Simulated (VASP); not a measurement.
# Mg2ZnP2 (P3m1) in VASP: further runs

The runs below take Mg2ZnP2 through single point, with PBEsol.

All numbers are computed with VASP 6.6.1; they aren't measurements. Logs are shortened: lines on timing, memory, paths and dates and some standing lists are left out, and cuts for length are marked.

### Step 1. The structure

The structure is trigonal, space group P3m1 (No. 156). The conventional cell has a = 3.904 Å, b = 3.904 Å, c = 6.365 Å, α = 90.00°, β = 90.00°, γ = 120.00°. Mg (site symmetry 3m) is surrounded by 4 P at 2.41 to 2.49 Å. Mg (site symmetry 3m) has 6 P at 2.68 to 2.76 Å as nearest neighbours. Around Zn (site symmetry 3m) lie 4 P at 2.38 to 2.58 Å. Around P (site symmetry 3m) lie 6 Mg at 2.41 to 2.68 Å and 1 Zn at 2.58 Å. Around P (site symmetry 3m) lie 3 Zn at 2.38 Å and 1 Mg at 2.49 Å.

The cell comes from a database or a generator and needn't be the stable form of this composition.

### Step 2. Single point, PBEsol

Contents of INCAR:

```
SYSTEM = Mg2ZnP2
  PREC = Accurate
  ENCUT = 520
  EDIFF = 1E-6
  ISMEAR = 0
  SIGMA = 0.01
  LREAL = .False.
  LASPH = .True.
  NELM = 80
  ALGO = Normal
  ISIF = 2
  LWAVE = .False.
  LCHARG = .False.
  GGA = PS
  NBANDS = 21
```

Contents of KPOINTS:

```
Automatic mesh
0
Gamma
  6 6 4
  0 0 0
```

Contents of POSCAR:

```
Mg2ZnP2
1.0
    3.9040357393      0.0000000000      0.0000000000
   -1.9520178697      3.3809940026      0.0000000000
    0.0000000000      0.0000000000      6.3645026229
Mg Zn P
2 1 2
Direct
    0.3333333333      0.6666666667      0.6341530000
    0.0000000000      0.0000000000      0.9942740000
    0.6666666667      0.3333333333      0.3614170000
    0.6666666667      0.3333333333      0.7667080000
    0.3333333333      0.6666666667      0.2434480000
```

Potentials or basis: VASP PAW PBE potentials, release 64 (Mg, Zn, P).

Started as:

```sh
cat potpaw_PBE.64/Mg/POTCAR potpaw_PBE.64/Zn/POTCAR potpaw_PBE.64/P/POTCAR > POTCAR
mpirun -np 1 vasp_std > vasp.out
```

OUTCAR:

```text
SYSTEM = Mg2ZnP2
   PREC = Accurate
   ENCUT = 520
   EDIFF = 1E-6
   ISMEAR = 0
   LREAL = .False.
   LASPH = .True.
   NELM = 80
   ISIF = 2
   GGA = PS

 ion  position               nearest neighbor table
   1  0.333  0.667  0.634-   4 2.41   4 2.41   4 2.41   5 2.49   3 2.84   3 2.84   3 2.84   2 3.21
                             2 3.21   2 3.21
   2  0.000  0.000  0.994-   4 2.68   4 2.68   4 2.68   5 2.76   5 2.76   5 2.76   1 3.21   1 3.21
                             1 3.21   3 3.25   3 3.25   3 3.25
   3  0.667  0.333  0.361-   5 2.38   5 2.38   5 2.38   4 2.58   1 2.84   1 2.84   1 2.84   2 3.25
                             2 3.25   2 3.25
   4  0.667  0.333  0.767-   1 2.41   1 2.41   1 2.41   3 2.58   2 2.68   2 2.68   2 2.68
   5  0.333  0.667  0.243-   3 2.38   3 2.38   3 2.38   1 2.49   2 2.76   2 2.76   2 2.76

  LATTYP: Found a hexagonal cell.
 ALAT       =     3.9040357393
 C/A-ratio  =     1.6302367724

  Lattice vectors:

 A1 = (   3.9040357393,   0.0000000000,   0.0000000000)
 A2 = (  -1.9520178697,   3.3809940026,   0.0000000000)
 A3 = (   0.0000000000,   0.0000000000,   6.3645026229)

Analysis of symmetry for initial positions (statically):
=====================================================================
 Subroutine PRICEL returns:
 Original cell was already a primitive cell.

 Routine SETGRP: Setting up the symmetry group for a
 hexagonal supercell.

 Subroutine GETGRP returns: Found  6 space group operations
 (whereof  6 operations were pure point group operations)
 out of a pool of 24 trial point group operations.

The static configuration has the point symmetry C_3v.

Analysis of symmetry for dynamics (positions and initial velocities):
=====================================================================
 Subroutine PRICEL returns:
 Original cell was already a primitive cell.

 Routine SETGRP: Setting up the symmetry group for a
 hexagonal supercell.

 Subroutine GETGRP returns: Found  6 space group operations
 (whereof  6 operations were pure point group operations)
 out of a pool of 24 trial point group operations.

The dynamic configuration has the point symmetry C_3v.

 Subroutine INISYM returns: Found  6 space group operations
 (whereof  6 operations are pure point group operations),
 and found     1 'primitive' translations

----------------------------------------------------------------------------------------

[... 99 lines left out ...]
   EDIFFG = 0.1E-04   stopping-criterion for IOM
   NSW    =      0    number of steps for IOM
   IBRION =     -1    ionic relax: 0-MD 1-quasi-New 2-CG
   NFREE  =      0    steps in history (QN), initial steepest desc. (CG)
   ISIF   =      2    stress and relaxation
   ISYM   =      2    0-nonsym 1-usesym 2-fastsym
   POTIM  = 0.5000    time-step for ionic-motion
   TEBEG  =    0.0;   TEEND  =   0.0 temperature during run
   PSTRESS=    0.0 pullay stress
   NELECT =      26.0000    total number of electrons
   NUPDOWN=      -1.0000    fix difference up-down
   EMIN   =  10.00;   EMAX   =-10.00  energy-range for DOS
   EFERMI =   0.00;   METHOD = LEGACY
   ISMEAR =     0;   SIGMA  =   0.01  broadening in eV -4-tet -1-fermi 0-gaus
   EFERMI_NEDOS =   21; number of points for ismear=-14 and -15
   IALGO  =     38    algorithm
   IMIX   =      4    mixing-type and parameters
     AMIX     =   0.40;   BMIX     =  1.00
     AMIX_MAG =   1.60;   BMIX_MAG =  1.00
  volume/ion in A,a.u.               =      16.80       113.38
  Fermi-wavevector in a.u.,A,eV,Ry     =   1.107367  2.092621 16.684315  1.226263
  Thomas-Fermi vector in A             =   2.243881
   LORBIT       =      0    0 simple, 1 ext, 2 COOP (PROOUT), +10 PAW based schemes
   GGA     = PS    functional components
   LHFCALC =     F    Hartree Fock is set to
   AEXX    =    0.0000 exact exchange contribution
   IVDW    =     0    specifies the selected vdW correction
   LEPSILON=     F    determine dielectric tensor
   LRPA    =     F    only Hartree local field effects (RPA)
 non-spin polarized calculation
 Gauss-broadening in eV      SIGMA  =   0.01
  energy-cutoff  :      520.00
  volume of cell :       84.01
 maximum number of plane-waves:      2277
 NGX is ok and might be reduce to    30
   NGX = 15   NGY = 15   NGZ = 23

 number of electron      25.9999988 magnetization

 Free energy of the ion-electron system (eV)
  ---------------------------------------------------
  ext. energy  EPLUGINS =         0.00000000
  ---------------------------------------------------
  free energy    TOTEN  =       -19.01088956 eV

  energy without entropy =      -19.01088956  energy(sigma->0) =      -19.01088956

 E-fermi :   4.8529     XC(G=0): -10.1850

 val. band max:        4.7549589106   @ k =   0.0000   0.0000   0.0000
 cond. band min:       5.8408547645   @ k =   0.3333   0.3333   0.0000
 fundamental gap:      1.0858958539
 Fermi energy:         4.8529440423

 k-point     1 :       0.0000    0.0000    0.0000
  band No.  band energies     occupation
      1      -7.3552      2.00000
      2      -5.6803      2.00000
      3      -2.7392      2.00000
      4      -2.7392      2.00000
      5      -2.4633      2.00000
      6      -2.4633      2.00000
[... 565 lines left out ...]
     20      11.8696      0.00000
     21      11.9227      0.00000

------------------------ aborting loop because EDIFF is reached ----------------------------------------

  FORCE on cell =-STRESS in cart. coord.  units (eV):
  Direction    XX          YY          ZZ          XY          YZ          ZX
  --------------------------------------------------------------------------------------
  -------------------------------------------------------------------------------------
  Total        3.6460570      3.6460567      2.9734910     -0.0000000      0.0000000     -0.0000000
  in kB       69.5362687     69.5362635     56.7093347     -0.0000000      0.0000000     -0.0000000
  external PRESSURE =      65.2606223 kB  Pullay stress =       0.0000000 kB

 VOLUME and BASIS-vectors are now :
 -----------------------------------------------------------------------------
  energy-cutoff  :      520.00
  volume of cell :       84.01
      direct lattice vectors                 reciprocal lattice vectors
     3.904035739  0.000000000  0.000000000     0.256145196  0.147885503  0.000000000
    -1.952017870  3.380994003  0.000000000     0.000000000  0.295771007  0.000000000
     0.000000000  0.000000000  6.364502623     0.000000000  0.000000000  0.157121469

 POSITION                                       TOTAL-FORCE (eV/Angst)
 -----------------------------------------------------------------------------------
     -0.00000      2.25400      4.03607         0.000000     -0.000000     -0.044681
      0.00000      0.00000      6.32806         0.000000     -0.000000      0.041570
      1.95202      1.12700      2.30024        -0.000000      0.000000      0.101219
      1.95202      1.12700      4.87972        -0.000000     -0.000000      0.371050
     -0.00000      2.25400      1.54943        -0.000000     -0.000000     -0.469157
 -----------------------------------------------------------------------------------
    total drift:                               -0.000001      0.000004      0.001920

  FREE ENERGIE OF THE ION-ELECTRON SYSTEM (eV)
  ---------------------------------------------------
  free  energy   TOTEN  =       -19.0108895588 eV

  energy  without entropy=      -19.0108895588  energy(sigma->0) =      -19.01088956
```

OSZICAR:

```text
N       E                     dE             d eps       ncg     rms          rms(c)
DAV:   1     0.126682098923E+03    0.12668E+03   -0.11363E+04  1008   0.122E+03
DAV:   2    -0.843162751801E+01   -0.13511E+03   -0.12774E+03  1038   0.259E+02
DAV:   3    -0.200480856173E+02   -0.11616E+02   -0.11484E+02  1256   0.737E+01
DAV:   4    -0.202986428152E+02   -0.25056E+00   -0.25030E+00  1207   0.103E+01
DAV:   5    -0.203020364923E+02   -0.33937E-02   -0.33933E-02  1273   0.131E+00    0.724E+00
DAV:   6    -0.191082147352E+02    0.11938E+01   -0.28718E+00  1383   0.505E+01    0.555E+00
DAV:   7    -0.190239141837E+02    0.84301E-01   -0.15146E+00  1168   0.968E+00    0.272E+00
DAV:   8    -0.190141301218E+02    0.97841E-02   -0.44846E-02  1274   0.196E+00    0.119E+00
DAV:   9    -0.190108272091E+02    0.33029E-02   -0.65452E-03  1223   0.543E-01    0.174E-01
DAV:  10    -0.190108825149E+02   -0.55306E-04   -0.68507E-04  1136   0.248E-01    0.822E-02
DAV:  11    -0.190108889811E+02   -0.64662E-05   -0.97589E-05  1163   0.917E-02    0.271E-02
DAV:  12    -0.190108895588E+02   -0.57772E-06   -0.85971E-06  1267   0.258E-02
   1 F= -.19010890E+02 E0= -.19010890E+02  d E =-.787183E-46
```

stdout:

```text
POSCAR found type information on POSCAR MgZnP
 POSCAR found :  3 types and       5 ions
 scaLAPACK will be used
 -----------------------------------------------------------------------------
|                                                                             |
|                                                                             |
|     You enforced a specific xc type in the INCAR file but a different       |
|     I HOPE YOU KNOW WHAT YOU ARE DOING!                                     |
|                                                                             |
 -----------------------------------------------------------------------------

 LDA part: xc-table for (Slater+PW92), standard interpolation
 POSCAR, INCAR and KPOINTS ok, starting setup
 FFT: planning ... GRIDC
 FFT: planning ... GRID_SOFT
 FFT: planning ... GRID
 WAVECAR not read
 entering main loop
```

Wall time 26 s (1 thread of Intel Xeon Platinum 8488C (Sapphire Rapids), shared host); peak memory 0.21 GiB.

What came out:

| Item | Value |
| --- | --- |
| Free energy | -19.0109 eV |
| Pressure | 6.5 GPa |
| Largest force | 0.469 eV/Å |
| Band gap on the k mesh | 1.09 eV, indirect (least direct gap 1.67 eV) |

Forces in eV/Å, atoms in the order of the input:
```
Mg   0.000  0.000 -0.045
Mg   0.000  0.000  0.042
Zn   0.000  0.000  0.101
P    0.000  0.000  0.371
P    0.000  0.000 -0.469
```

Levels at points of the mesh, in eV from the valence-band top:
| k point | band 9 | band 10 | band 11 | band 12 | band 13 | band 14 | band 15 | band 16 | band 17 | band 18 |
| --- | --- | --- | --- | --- | --- | --- | --- | --- | --- | --- |
| (0.00, 0.00, 0.00) | -1.10 | -1.10 | -0.08 | -0.08 | 0.00 | 1.67 | 2.72 | 4.03 | 4.03 | 4.56 |
| (0.50, 0.00, 0.00) | -4.48 | -3.86 | -2.61 | -2.34 | -1.06 | 1.15 | 2.68 | 3.11 | 4.15 | 5.89 |
| (0.00, 0.00, 0.50) | -2.96 | -0.80 | -0.80 | -0.42 | -0.42 | 2.25 | 3.21 | 3.80 | 3.80 | 4.68 |
| (0.50, 0.00, 0.50) | -5.22 | -2.14 | -2.04 | -1.78 | -1.58 | 1.27 | 1.78 | 2.44 | 3.17 | 6.08 |

Caveat: the PAW data sets were made with another functional, which shifts forces and pressure a little. A k mesh can miss the band edges.

### Step 3. Single point, PBEsol

This run uses another cell than the first one, of 17.29 Å³/atom, 1.029 times its volume.

Contents of INCAR:

```
ALGO = Normal
EDIFF = 1E-6
ENCUT = 520
GGA = PS
ISIF = 2
ISMEAR = 0
LASPH = T
LCHARG = F
LREAL = F
LWAVE = F
NBANDS = 21
NELM = 100
PREC = Accurate
SIGMA = 0.01
```

Contents of KPOINTS:

```
k-points
0
Gamma
  6 6 4
```

Edit POSCAR of step 2 so:

```diff
@@ -2,5 +2,5 @@
 1.0
-    3.9040357393      0.0000000000      0.0000000000
-   -1.9520178697      3.3809940026      0.0000000000
-    0.0000000000      0.0000000000      6.3645026229
+    3.9413972031      0.0000000000      0.0000000000
+   -1.9706986016      3.4133499782      0.0000000000
+    0.0000000000      0.0000000000      6.4254106551
 Mg Zn P
```

Potentials or basis: VASP PAW PBE potentials, release 64 (Mg, Zn, P).

Started as:

```sh
cat potpaw_PBE.64/Mg/POTCAR potpaw_PBE.64/Zn/POTCAR potpaw_PBE.64/P/POTCAR > POTCAR
mpirun -np 1 vasp_std > vasp.out
```

Run time: 26 s. Hardware: 1 thread of Intel Xeon Platinum 8488C (Sapphire Rapids), shared host; peak memory 0.21 GiB.

The run converged. Its results:

```yaml
Free_energy: -19.0886 eV
Pressure: 3.8 GPa
Largest_force: 0.335 eV/Å
Band_gap_on_the_k_mesh: 1.11 eV, indirect (least direct gap 1.55 eV)
```

Forces in eV/Å, atoms in the order of the input:
```
Mg   0.000  0.000 -0.040
Mg   0.000  0.000  0.023
Zn   0.000  0.000  0.072
P    0.000  0.000  0.280
P    0.000  0.000 -0.335
```

Stress tensor (GPa, compression positive):
```
4.07 0.00 0.00
0.00 4.07 0.00
0.00 0.00 3.18
```

Levels at points of the mesh, in eV from the valence-band top:
| k point | band 11 | band 12 | band 13 | band 14 | band 15 | band 16 |
| --- | --- | --- | --- | --- | --- | --- |
| (0.00, 0.00, 0.00) | -0.09 | -0.09 | 0.00 | 1.55 | 2.58 | 4.03 |
| (0.50, 0.00, 0.00) | -2.53 | -2.26 | -1.02 | 1.15 | 2.66 | 3.06 |
| (0.00, 0.00, 0.50) | -0.78 | -0.41 | -0.41 | 2.16 | 3.12 | 3.80 |
| (0.50, 0.00, 0.50) | -1.98 | -1.73 | -1.54 | 1.22 | 1.80 | 2.47 |

Caveat: the PAW data sets were made with another functional, which shifts forces and pressure a little. A k mesh can miss the band edges.
